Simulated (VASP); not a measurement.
# Relaxed cell of P2W: a test of cutoff and mesh, part 2 of 2

Aim: test the relaxed volume of P2W against cutoff and mesh. The starting structure is a measured crystal structure from the Crystallography Open Database. The first relaxation on each setting starts from this cell expanded by 3 % in volume.

VASP 6.6.1.

Results so far: reference 14.46 Å³ an atom; a cutoff of 260 eV 14.41 Å³ an atom; a 5×3×5 mesh 14.44 Å³ an atom.

**5. Relaxation with a cutoff of 600 eV**

Level of this step: PBEsol; plane waves and PAW (W, P) (VASP).

Against step 2 the input has ENCUT = 600. This run starts from the cell of an earlier relaxation, which isn't shown; the restart sets up the plane waves anew.

File INCAR:

```
SYSTEM = P2W
PREC = Accurate
ENCUT = 600
EDIFF = 1E-06
NELM = 100
ISMEAR = 0
SIGMA = 0.05
LREAL = .FALSE.
ALGO = Normal
GGA = PS
NBANDS = 22
LASPH = .TRUE.
LORBIT = 11
LWAVE = .FALSE.
LCHARG = .FALSE.
KPAR = 8
IBRION = 2
NSW = 50
ISIF = 3
EDIFFG = -0.006
```

File POSCAR:

```
P2W
1.0
    3.1460862429      0.0000000000      0.0000000000
    0.0000000000      0.0000000000      4.9490512961
    1.5730431214     -5.5708446243      0.0000000000
W P
2 4
Direct
    0.9066661215      0.5004022770      0.1866677571
    0.0933338785      0.0004022770      0.8133322429
    0.7030987755      0.2995081715      0.5938024490
    0.2969012245      0.7995081715      0.4061975510
    0.5701937606      0.6170895515      0.8596124789
    0.4298062394      0.1170895515      0.1403875211
```

File KPOINTS:

```
Automatic mesh
0
Gamma
10 6 10
0 0 0
```

PAW data sets: W and P (PBE family, release 64).

On the command line:

```bash
$ mpirun -np 8 vasp_std
```

The log of the run:

```text
[... set-up lines as in an earlier step ...]
 entering main loop
       N       E                     dE             d eps       ncg     rms          rms(c)
DAV:   1     0.133394000915E+03    0.13339E+03   -0.15343E+04  5456   0.146E+03
DAV:   2    -0.418950477156E+02   -0.17529E+03   -0.16398E+03  6692   0.291E+02
DAV:   3    -0.552274514673E+02   -0.13332E+02   -0.12775E+02  7704   0.664E+01
DAV:   4    -0.555386571093E+02   -0.31121E+00   -0.30855E+00  7268   0.106E+01
[...]
DAV:  12    -0.536776247915E+02   -0.43471E-05   -0.60904E-05  6924   0.530E-02    0.186E-02
DAV:  13    -0.536776229863E+02    0.18052E-05   -0.46482E-06  6674   0.127E-02    0.902E-03
DAV:  14    -0.536776223833E+02    0.60299E-06   -0.14113E-06  4818   0.763E-03
   1 F= -.53677622E+02 E0= -.53676986E+02  d E =-.536776E+02
[...]
reached required accuracy - stopping structural energy minimisation
```

Wall time 39 s (8 MPI ranks of AMD EPYC 7R43, shared host); peak memory 3.1 GiB.

OUTCAR, selected parts (step 5):

```text
  Total        0.0210942      0.0027733     -0.0002915      0.0000000      0.0000000      0.0000000
  in kB        0.3896376      0.0512255     -0.0053846      0.0000000      0.0000000      0.0000000
  external PRESSURE =       0.1451595 kB  Pullay stress =       0.0000000 kB

 POSITION                                       TOTAL-FORCE (eV/Angst)
 -----------------------------------------------------------------------------------
      3.14609     -1.03990      2.47652         0.000000      0.002500      0.001491
      1.57304     -4.53095      0.00199        -0.000000     -0.002500      0.001491
      3.14609     -3.30798      1.48228         0.000000      0.001503     -0.003625
      1.57304     -2.26286      3.95681        -0.000000     -0.001503     -0.003625
      3.14609     -4.78877      3.05401         0.000000      0.004702      0.002134
      1.57304     -0.78208      0.57948        -0.000000     -0.004702      0.002134
 -----------------------------------------------------------------------------------
    total drift:                               -0.000000      0.000000      0.000696

  FREE ENERGIE OF THE ION-ELECTRON SYSTEM (eV)
  ---------------------------------------------------
  free  energy   TOTEN  =       -53.6776223833 eV

  energy  without entropy=      -53.6763502315  energy(sigma->0) =      -53.67698631

[... 2 parts as in an earlier step ...]

[... 2 further parts left out ...]
[key lines of the parts left out:]
E-fermi :   9.2834
```

With a cutoff of 600 eV the cell ends at 14.456 Å³ an atom, +0.00 % from the reference.

**6. Relaxation with a 12×8×12 mesh**

Against step 2 the input has a 12×8×12 mesh. This run starts from the cell of an earlier relaxation, which isn't shown; the restart sets up the plane waves anew.

Edit INCAR of step 5 so:

```diff
@@ -2,3 +2,3 @@
 PREC = Accurate
-ENCUT = 600
+ENCUT = 450
 EDIFF = 1E-06
```

File POSCAR:

```
P2W
1.0
    3.1470979187      0.0000000000      0.0000000000
    0.0000000000      0.0000000000      4.9529318157
    1.5735489594     -5.5658524677      0.0000000000
W P
2 4
Direct
    0.9069117555      0.5003561865      0.1861764890
    0.0930882445      0.0003561865      0.8138235110
    0.7030232925      0.2995244870      0.5939534150
    0.2969767075      0.7995244870      0.4060465850
    0.5702031070      0.6171193265      0.8595937860
    0.4297968930      0.1171193265      0.1404062140
```

File KPOINTS:

```
Automatic mesh
0
Gamma
12 8 12
0 0 0
```

On the command line:

```bash
$ mpirun -np 8 vasp_std
```

The log of the run:

```text
[... set-up lines as in an earlier step ...]
 entering main loop
       N       E                     dE             d eps       ncg     rms          rms(c)
DAV:   1     0.101936854794E+03    0.10194E+03   -0.12832E+04  9460   0.115E+03
DAV:   2    -0.459278309038E+02   -0.14786E+03   -0.13860E+03 11984   0.250E+02
DAV:   3    -0.553394030371E+02   -0.94116E+01   -0.90740E+01 13122   0.556E+01
DAV:   4    -0.555433433370E+02   -0.20394E+00   -0.20258E+00 12754   0.868E+00
[...]
DAV:  12    -0.536766722200E+02   -0.38113E-05   -0.66750E-05 12172   0.546E-02    0.183E-02
DAV:  13    -0.536766704803E+02    0.17397E-05   -0.49480E-06 11682   0.131E-02    0.910E-03
DAV:  14    -0.536766698332E+02    0.64708E-06   -0.14721E-06  8376   0.774E-03
   1 F= -.53676670E+02 E0= -.53675868E+02  d E =-.536767E+02
[...]
reached required accuracy - stopping structural energy minimisation
```

Run time: 44 s. Hardware: 8 MPI ranks; peak memory 3 GiB.

From OUTCAR (step 6):

```text
  Total        0.0306041      0.0091548      0.0134265     -0.0000000      0.0000000      0.0000000
  in kB        0.5651797      0.1690646      0.2479520     -0.0000000      0.0000000      0.0000000
  external PRESSURE =       0.3273988 kB  Pullay stress =       0.0000000 kB

 POSITION                                       TOTAL-FORCE (eV/Angst)
 -----------------------------------------------------------------------------------
      3.14710     -1.03623      2.47823        -0.000000      0.003079      0.001314
      1.57355     -4.52962      0.00176         0.000000     -0.003079      0.001314
      3.14710     -3.30586      1.48352        -0.000000      0.001771     -0.002924
      1.57355     -2.26000      3.95999         0.000000     -0.001771     -0.002924
      3.14710     -4.78437      3.05655        -0.000000      0.002792      0.001610
      1.57355     -0.78148      0.58008         0.000000     -0.002792      0.001610
 -----------------------------------------------------------------------------------
    total drift:                                0.000000      0.000000      0.000654

  FREE ENERGIE OF THE ION-ELECTRON SYSTEM (eV)
  ---------------------------------------------------
  free  energy   TOTEN  =       -53.6766698332 eV

  energy  without entropy=      -53.6750670795  energy(sigma->0) =      -53.67586846

[... 1 part as in an earlier step ...]

[... 3 further parts left out ...]
[key lines of the parts left out:]
E-fermi :   9.2989
```

With a 12×8×12 mesh the cell ends at 14.459 Å³ an atom, +0.02 % from the reference.

**7. The runs compared**

| run | volume (Å³/atom) | change (%) | pressure left (GPa) | core minutes |
| --- | --- | --- | --- | --- |
| reference | 14.456 | - | 0.0 | 22.7 |
| a cutoff of 260 eV | 14.409 | -0.33 | -0.03 | 10.3 |
| a 5×3×5 mesh | 14.438 | -0.13 | 0.0 | 7.31 |
| a cutoff of 600 eV | 14.456 | 0.0 | 0.01 | 32.0 |
| a 12×8×12 mesh | 14.459 | 0.02 | 0.03 | 36.7 |

Core minutes are wall time times ranks, summed over the relaxations behind a row (those for a bulk modulus apart), on shared hosts.

**8. Results**

```yaml
volume_of_the_reference: 14.46 Å³/atom
volume_against_the_reference_a_cutoff_of_260_ev: -0.33 %
volume_against_the_reference_a_5x3x5_mesh: -0.13 %
volume_against_the_reference_a_cutoff_of_600_ev: +0.00 %
volume_against_the_reference_a_12x8x12_mesh: +0.02 %
```

**Reading.** The volume moves most with a cutoff of 260 eV: -0.33 % against the reference (450 eV, 10×6×10 mesh). On finer settings it changes by +0.00 % with a cutoff of 600 eV and +0.02 % with a 12×8×12 mesh. The axes move most with a 5×3×5 mesh: a by +0.3 %, b by +0.2 % and c by -0.6 %, which partly cancels in the volume. The relaxations stop with up to 0.03 GPa left, which at a bulk modulus of 50 GPa, to name a scale, is 0.07 % of the volume, and more along a soft axis. A cell that shrinks at the lower cutoff is the usual mark of Pulay stress, the error that a plane-wave basis makes when it is kept while the volume changes. Further runs on this material are not shown.

[Lines on the potential files, build, host, timing and source positions are cut from VASP's logs without a mark.]

[Logs are printed without paths, hosts, clocks, repeated set-up lines and the standing remarks that a program may print on its own settings, such as how far it seeks lower states.]

[Hosts, paths, dates, database ids (printed as entryN), source tags and the programs' standing remarks are cut or masked in the printed files.]
